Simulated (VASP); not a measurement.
# NaSn2Pd3 (P6mm) in VASP: further runs

NaSn2Pd3 is run at these levels: r2SCAN; tasks: single point.

Everything below comes from runs of VASP 6.6.1. Logs are shortened: lines on timing, memory, paths and dates and some standing lists are left out, and cuts for length are marked.

## 1. The cell of the first run

The structure is hexagonal, space group P6mm (No. 183). Conventional cell: a = 5.771 Å, b = 5.771 Å, c = 4.262 Å, α = 90.00°, β = 90.00°, γ = 120.00°. Within 4.0 Å of Na (site symmetry 6mm) lie 6 Pd at 3.01 Å and 6 Sn at 3.57 Å. Sn (site symmetry 3m) has 6 Pd at 2.70 to 2.71 Å and 3 Sn at 3.33 Å and 3 Na at 3.57 Å within 3.6 Å. Pd (site symmetry 2mm) has 4 Sn at 2.70 to 2.71 Å and 4 Pd at 2.89 Å and 2 Na at 3.01 Å within 3.6 Å.

## 2. Single point, r2SCAN

POSCAR

```
NaSn2Pd3
1.0
    5.7711146400      0.0000000000      0.0000000000
   -2.8855573200      4.9979318900      0.0000000000
    0.0000000000      0.0000000000      4.2624392200
Na Sn Pd
1 2 3
Direct
    0.0000000000      0.0000000000      0.1926302600
    0.6666666667      0.3333333333      0.4961477200
    0.3333333333      0.6666666667      0.4961477200
    0.0000000000      0.5000000000      0.9950231000
    0.5000000000      0.0000000000      0.9950231000
    0.5000000000      0.5000000000      0.9950231000
```

INCAR.step1

```
SYSTEM = NaSn2Pd3
ALGO     = Normal         ! electronic algorithm
EDIFF    = 1E-5           ! SCF threshold, eV
ENCUT    = 660            ! plane-wave cutoff, eV
GGA      = PE             ! functional
GGA_COMPAT= .False.      
ISMEAR   = 0              ! smearing method
LASPH    = .True.         ! aspherical terms in the spheres
LCHARG   = .False.        ! write CHGCAR
LREAL    = .False.        ! projectors in reciprocal space
LWAVE    = .True.         ! write WAVECAR
NBANDS   = 54             ! bands
NELM     = 120            ! most SCF steps
PREC     = Accurate       ! precision mode
SIGMA    = 0.15           ! smearing width, eV
```

INCAR.step2

```
SYSTEM = NaSn2Pd3
ALGO     = Normal         ! electronic algorithm
EDIFF    = 1E-6           ! SCF threshold, eV
ENCUT    = 660            ! plane-wave cutoff, eV
GGA_COMPAT= .False.      
ISIF     = 2              ! what is computed and relaxed
ISMEAR   = 0              ! smearing method
ISTART   = 1            
LASPH    = .True.         ! aspherical terms in the spheres
LCHARG   = .True.         ! write CHGCAR
LELF     = .True.         ! ELF
LMIXTAU  = .True.       
LREAL    = .False.        ! projectors in reciprocal space
LVHAR    = .True.       
LWAVE    = .False.        ! write WAVECAR
METAGGA  = R2SCAN         ! meta-GGA
NBANDS   = 54             ! bands
NELM     = 120            ! most SCF steps
PREC     = Accurate       ! precision mode
SIGMA    = 0.15           ! smearing width, eV
```

KPOINTS

```
k-points
0
Gamma
  3 3 3
  0 0 0
```

Potentials or basis: VASP PAW PBE potentials, release 64 (Na_sv, Sn_d, Pd_sv_GW).

Run with:

```
> cat potpaw_PBE.64/Na_sv/POTCAR potpaw_PBE.64/Sn_d/POTCAR potpaw_PBE.64/Pd_sv_GW/POTCAR > POTCAR
> cp INCAR.step1 INCAR
> mpirun -np 1 vasp_std > vasp.out
> cp INCAR.step2 INCAR
> mpirun -np 1 vasp_std > vasp.out
```

OUTCAR:

```text
SYSTEM = NaSn2Pd3
   EDIFF = 1E-6
   ENCUT = 660
   ISIF = 2
   ISMEAR = 0
   ISTART = 1
   LASPH = .True.
   LREAL = .False.
   METAGGA = R2SCAN
   NELM = 120
   PREC = Accurate

 ion  position               nearest neighbor table
   1  0.000  0.000  0.193-
   2  0.667  0.333  0.496-   4 2.70   6 2.70   5 2.70   4 2.71   6 2.71   5 2.71   3 3.33   3 3.33
                             3 3.33
   3  0.333  0.667  0.496-   4 2.70   6 2.70   5 2.70   4 2.71   6 2.71   5 2.71   2 3.33   2 3.33
                             2 3.33
   4  0.000  0.500  0.995-   2 2.70   3 2.70   2 2.71   3 2.71
   5  0.500  0.000  0.995-   2 2.70   3 2.70   2 2.71   3 2.71
   6  0.500  0.500  0.995-   2 2.70   3 2.70   2 2.71   3 2.71

  LATTYP: Found a hexagonal cell.
 ALAT       =     5.7711146400
 C/A-ratio  =     0.7385816235

  Lattice vectors:

 A1 = (   5.7711146400,   0.0000000000,   0.0000000000)
 A2 = (  -2.8855573200,   4.9979318900,   0.0000000000)
 A3 = (   0.0000000000,   0.0000000000,   4.2624392200)

Analysis of symmetry for initial positions (statically):
=====================================================================
 Subroutine PRICEL returns:
 Original cell was already a primitive cell.

 Routine SETGRP: Setting up the symmetry group for a
 hexagonal supercell.

 Subroutine GETGRP returns: Found 12 space group operations
 (whereof 12 operations were pure point group operations)
 out of a pool of 24 trial point group operations.

The static configuration has the point symmetry C_6v.

Analysis of symmetry for dynamics (positions and initial velocities):
=====================================================================
 Subroutine PRICEL returns:
 Original cell was already a primitive cell.

 Routine SETGRP: Setting up the symmetry group for a
 hexagonal supercell.

 Subroutine GETGRP returns: Found 12 space group operations
 (whereof 12 operations were pure point group operations)
 out of a pool of 24 trial point group operations.

The dynamic configuration has the point symmetry C_6v.

 Subroutine INISYM returns: Found 12 space group operations
 (whereof 12 operations are pure point group operations),
 and found     1 'primitive' translations

----------------------------------------------------------------------------------------

                                     Primitive cell

  volume of cell :     122.9443

  direct lattice vectors                    reciprocal lattice vectors
     5.771114640  0.000000000  0.000000000     0.173276752  0.100041379  0.000000000
    -2.885557320  4.997931890  0.000000000     0.000000000  0.200082759  0.000000000
     0.000000000  0.000000000  4.262439220     0.000000000  0.000000000  0.234607451

  length of vectors
     5.771114640  5.771114643  4.262439220     0.200082759  0.200082759  0.234607451

  position of ions in fractional coordinates (direct lattice)
     0.000000000  0.000000000  0.192630260
     0.666666667  0.333333333  0.496147720
     0.333333333  0.666666667  0.496147720
     0.000000000  0.500000000  0.995023100
     0.500000000  0.000000000  0.995023100
     0.500000000  0.500000000  0.995023100

  ion indices of the primitive-cell ions
   primitive index   ion index
                 1           1
                 2           2
                 3           3
                 4           4
                 5           5
                 6           6

----------------------------------------------------------------------------------------

 KPOINTS: k-points

Automatic generation of k-mesh.
 Grid dimensions read from file:
 generate k-points for:    3    3    3

 Generating k-lattice:

  Cartesian coordinates                     Fractional coordinates (reciprocal lattice)
     0.057758917  0.033347126  0.000000000     0.333333333  0.000000000  0.000000000
     0.000000000  0.066694253  0.000000000     0.000000000  0.333333333  0.000000000
     0.000000000  0.000000000  0.078202484     0.000000000  0.000000000  0.333333333

  Length of vectors
     0.066694253  0.066694253  0.078202484

  Shift w.r.t. Gamma in fractional coordinates (k-lattice)
     0.000000000  0.000000000  0.000000000

 Subroutine IBZKPT returns following result:
 ===========================================

 Found      6 irreducible k-points:

 Following reciprocal coordinates:
            Coordinates               Weight
  0.000000  0.000000  0.000000      1.000000
  0.333333  0.000000  0.000000      6.000000
  0.333333  0.333333  0.000000      2.000000
  0.000000  0.000000  0.333333      2.000000
  0.333333  0.000000  0.333333     12.000000
  0.333333  0.333333  0.333333      4.000000
   k-points           NKPTS =      6   k-points in BZ     NKDIM =      6   number of bands    NBANDS=     54
   number of dos      NEDOS =    301   number of ions     NIONS =      6
   total plane-waves  NPLWV =  82944
   dimension x,y,z NGX =    48 NGY =   48 NGZ =   36
   dimension x,y,z NGXF=    96 NGYF=   96 NGZF=   72
   ions per type =               1   2   3
   NGX,Y,Z   is equivalent  to a cutoff of  13.83, 13.83, 14.04 a.u.
   NGXF,Y,Z  is equivalent  to a cutoff of  27.65, 27.65, 28.08 a.u.
 SYSTEM =  NaSn2Pd3
   PREC   = accura    normal or accurate (medium, high low for compatibility)
   ISTART =      1    job   : 0-new  1-cont  2-samecut
   ICHARG =      0    charge: 1-file 2-atom 10-const
   ISPIN  =      1    spin polarized calculation?
   LNONCOLLINEAR =      F non collinear calculations
   LSORBIT =      F    spin-orbit coupling
   LASPH  =      T    aspherical Exc in radial PAW
   ENCUT  =  660.0 eV  48.51 Ry    6.96 a.u.  12.09 12.09  8.93*2*pi/ulx,y,z
   NELM   =    120;   NELMIN=  2; NELMDL=  0     # of ELM steps
   EDIFF  = 0.1E-05   stopping-criterion for ELM
   LREAL  =      F    real-space projection
   EDIFFG = 0.1E-04   stopping-criterion for IOM
   NSW    =      0    number of steps for IOM
   IBRION =     -1    ionic relax: 0-MD 1-quasi-New 2-CG
   NFREE  =      0    steps in history (QN), initial steepest desc. (CG)
   ISIF   =      2    stress and relaxation
   ISYM   =      2    0-nonsym 1-usesym 2-fastsym
   POTIM  = 0.5000    time-step for ionic-motion
   TEBEG  =    0.0;   TEEND  =   0.0 temperature during run
   PSTRESS=    0.0 pullay stress
   NELECT =      91.0000    total number of electrons
   NUPDOWN=      -1.0000    fix difference up-down
   EMIN   =  10.00;   EMAX   =-10.00  energy-range for DOS
   EFERMI =   0.00;   METHOD = LEGACY
   ISMEAR =     0;   SIGMA  =   0.15  broadening in eV -4-tet -1-fermi 0-gaus
   EFERMI_NEDOS =   21; number of points for ismear=-14 and -15
   IALGO  =     38    algorithm
   IMIX   =      4    mixing-type and parameters
     AMIX     =   0.40;   BMIX     =  1.00
     AMIX_MAG =   1.60;   BMIX_MAG =  1.00
  volume/ion in A,a.u.               =      20.49       138.28
  Fermi-wavevector in a.u.,A,eV,Ry     =   1.480878  2.798453 29.837563  2.192999
  Thomas-Fermi vector in A             =   2.594857
   LORBIT       =      0    0 simple, 1 ext, 2 COOP (PROOUT), +10 PAW based schemes
   METAGGA = R2SCAN    functional components
   LHFCALC =     F    Hartree Fock is set to
   AEXX    =    0.0000 exact exchange contribution
   IVDW    =     0    specifies the selected vdW correction
   LEPSILON=     F    determine dielectric tensor
   LRPA    =     F    only Hartree local field effects (RPA)
 non-spin polarized calculation
 Gauss-broadening in eV      SIGMA  =   0.15
  energy-cutoff  :      660.00
  volume of cell :      122.94
 maximum number of plane-waves:      4746
   NGX = 25   NGY = 25   NGZ = 17

 number of electron      90.9999991 magnetization

 Free energy of the ion-electron system (eV)
  ---------------------------------------------------
  ext. energy  EPLUGINS =         0.00000000
  ---------------------------------------------------
  free energy    TOTEN  =      -120.41185041 eV

  energy without entropy =     -120.39097243  energy(sigma->0) =     -120.40141142

 E-fermi :   6.8269     XC(G=0): -11.5748

 val. band max:        6.4617327309   @ k =   0.0000   0.0000   0.0000
 cond. band min:       6.8551332434   @ k =   0.3333   0.0000   0.0000
 fundamental gap:      0.3934005125
 Fermi energy:         6.8268713005

 k-point     1 :       0.0000    0.0000    0.0000
  band No.  band energies     occupation
      1     -80.0040      2.00000
      2     -79.9882      2.00000
      3     -79.9882      2.00000
      4     -47.8567      2.00000
      5     -45.1000      2.00000
      6     -45.0336      2.00000
[... 46 lines left out ...]
     53      14.2369      0.00000
     54      14.3079      0.00000

 k-point     2 :       0.3333    0.0000    0.0000
  band No.  band energies     occupation
      1     -80.0007      2.00000
      2     -79.9915      2.00000
      3     -79.9882      2.00000
      4     -47.8567      2.00000
      5     -45.0660      2.00000
      6     -45.0293      2.00000
[... 46 lines left out ...]
     53      13.4362      0.00000
     54      13.6345      0.00000

 k-point     3 :       0.3333    0.3333    0.0000
  band No.  band energies     occupation
      1     -79.9961      2.00000
      2     -79.9961      2.00000
      3     -79.9882      2.00000
      4     -47.8568      2.00000
      5     -45.0233      2.00000
      6     -45.0233      2.00000
[... 46 lines left out ...]
     53      12.7060      0.00000
     54      13.7020      0.00000

 k-point     4 :       0.0000    0.0000    0.3333
  band No.  band energies     occupation
      1     -80.0040      2.00000
      2     -79.9882      2.00000
      3     -79.9882      2.00000
      4     -47.8566      2.00000
      5     -45.0992      2.00000
      6     -45.0353      2.00000
[... 46 lines left out ...]
     53      11.7443      0.00000
     54      11.7443      0.00000

 k-point     5 :       0.3333    0.0000    0.3333
  band No.  band energies     occupation
      1     -80.0007      2.00000
      2     -79.9915      2.00000
      3     -79.9882      2.00000
      4     -47.8567      2.00000
      5     -45.0655      2.00000
      6     -45.0307      2.00000
[... 46 lines left out ...]
     53      14.2999      0.00000
     54      14.3440      0.00000

 k-point     6 :       0.3333    0.3333    0.3333
  band No.  band energies     occupation
      1     -79.9961      2.00000
      2     -79.9961      2.00000
      3     -79.9882      2.00000
      4     -47.8567      2.00000
      5     -45.0244      2.00000
      6     -45.0244      2.00000
[... 46 lines left out ...]
     53      13.2652      0.00000
     54      14.5625      0.00000

------------------------ aborting loop because EDIFF is reached ----------------------------------------

  FORCE on cell =-STRESS in cart. coord.  units (eV):
  Direction    XX          YY          ZZ          XY          YZ          ZX
  --------------------------------------------------------------------------------------
  -------------------------------------------------------------------------------------
  Total       -0.7117026     -0.7117026     -0.5625562      0.0000000     -0.0000000      0.0000000
  in kB       -9.2747220     -9.2747220     -7.3310848      0.0000000     -0.0000000      0.0000000
  external PRESSURE =      -8.6268430 kB  Pullay stress =       0.0000000 kB

 VOLUME and BASIS-vectors are now :
 -----------------------------------------------------------------------------
  energy-cutoff  :      660.00
  volume of cell :      122.94
      direct lattice vectors                 reciprocal lattice vectors
     5.771114640  0.000000000  0.000000000     0.173276752  0.100041379  0.000000000
    -2.885557320  4.997931890  0.000000000     0.000000000  0.200082759  0.000000000
     0.000000000  0.000000000  4.262439220     0.000000000  0.000000000  0.234607451

 POSITION                                       TOTAL-FORCE (eV/Angst)
 -----------------------------------------------------------------------------------
      0.00000      0.00000      0.82107         0.000000      0.000000      0.047851
      2.88556      1.66598      2.11480         0.000000     -0.000000     -0.005219
     -0.00000      3.33195      2.11480        -0.000000      0.000000     -0.005219
     -1.44278      2.49897      4.24123         0.000000     -0.000000     -0.012471
      2.88556      0.00000      4.24123         0.000000     -0.000000     -0.012471
      1.44278      2.49897      4.24123         0.000000     -0.000000     -0.012471
 -----------------------------------------------------------------------------------
    total drift:                               -0.000000     -0.000000      0.000690

  FREE ENERGIE OF THE ION-ELECTRON SYSTEM (eV)
  ---------------------------------------------------
  free  energy   TOTEN  =      -120.4118504122 eV

  energy  without entropy=     -120.3909724289  energy(sigma->0) =     -120.40141142
```

Run time: 4.3 min. Hardware: 1 thread of Intel Xeon Platinum 8488C (Sapphire Rapids), shared host; peak memory 0.34 GiB.

Results:

```yaml
Free_energy: -120.4119 eV
Largest_force: 0.048 eV/Å
Band_gap_on_the_k_mesh: zero (an odd number of electrons rules out a gap without spin polarisation)
```

Forces on the atoms (eV/Å):
```
Na   0.000  0.000  0.048
Sn   0.000  0.000 -0.005
Sn   0.000  0.000 -0.005
Pd   0.000  0.000 -0.012
Pd   0.000  0.000 -0.012
Pd   0.000  0.000 -0.012
```

Caveat: the k points lie up to 0.49 Å⁻¹ apart, too coarse for converged energies and pressures of a metal; the cutoff is under 1.25 times the usual one of these potentials, so pressure, stress and relaxed cells hold a basis-set (Pulay) error; the PAW data sets were made with another functional, which shifts forces and pressure a little; spin-orbit coupling is left out, which moves the levels of the heavy elements.

## 3. Single point, r2SCAN

POSCAR is that of step 2.

INCAR.step1: that of step 2 with these lines changed.

```diff
@@ -3,3 +3,3 @@
 EDIFF    = 1E-5           ! SCF threshold, eV
-ENCUT    = 660            ! plane-wave cutoff, eV
+ENCUT    = 970            ! plane-wave cutoff, eV
 GGA      = PE             ! functional
```

INCAR.step2: that of step 2 with these lines changed.

```diff
@@ -3,3 +3,3 @@
 EDIFF    = 1E-6           ! SCF threshold, eV
-ENCUT    = 660            ! plane-wave cutoff, eV
+ENCUT    = 970            ! plane-wave cutoff, eV
 GGA_COMPAT= .False.
```

KPOINTS is that of step 2.

Potentials or basis: VASP PAW PBE potentials, release 64 (Na_sv, Sn_d, Pd_sv_GW).

Run with:

```
> cat potpaw_PBE.64/Na_sv/POTCAR potpaw_PBE.64/Sn_d/POTCAR potpaw_PBE.64/Pd_sv_GW/POTCAR > POTCAR
> cp INCAR.step1 INCAR
> mpirun -np 1 vasp_std > vasp.out
> cp INCAR.step2 INCAR
> mpirun -np 1 vasp_std > vasp.out
```

Wall time 10 min (1 thread of Intel Xeon Platinum 8259CL at 2.50GHz (Skylake/Cascade Lake), shared host); peak memory 0.52 GiB.

The run converged. Its results:

```yaml
Free_energy: -120.4192 eV
Pressure: -0.2 GPa
Largest_force: 0.044 eV/Å
Band_gap_on_the_k_mesh: zero (an odd number of electrons rules out a gap without spin polarisation)
```

Forces on the atoms (eV/Å):
```
Na   0.000  0.000  0.044
Sn   0.000  0.000 -0.005
Sn   0.000  0.000 -0.005
Pd   0.000  0.000 -0.011
Pd   0.000  0.000 -0.011
Pd   0.000  0.000 -0.011
```

Stress tensor (GPa, compression positive):
```
-0.23  0.00  0.00
 0.00 -0.23  0.00
 0.00  0.00 -0.03
```

Levels at points of the mesh, in eV from the Fermi level:
| k point | band 42 | band 43 | band 44 | band 45 | band 46 | band 47 | band 48 | band 49 | band 50 | band 51 |
| --- | --- | --- | --- | --- | --- | --- | --- | --- | --- | --- |
| (0.00, 0.00, 0.00) | -2.01 | -1.04 | -0.81 | -0.37 | -0.37 | 0.94 | 0.94 | 3.41 | 4.58 | 6.20 |

Caveat: the k points lie up to 0.49 Å⁻¹ apart, too coarse for converged energies and pressures of a metal; the PAW data sets were made with another functional, which shifts forces and pressure a little; spin-orbit coupling is left out, which moves the levels of the heavy elements.
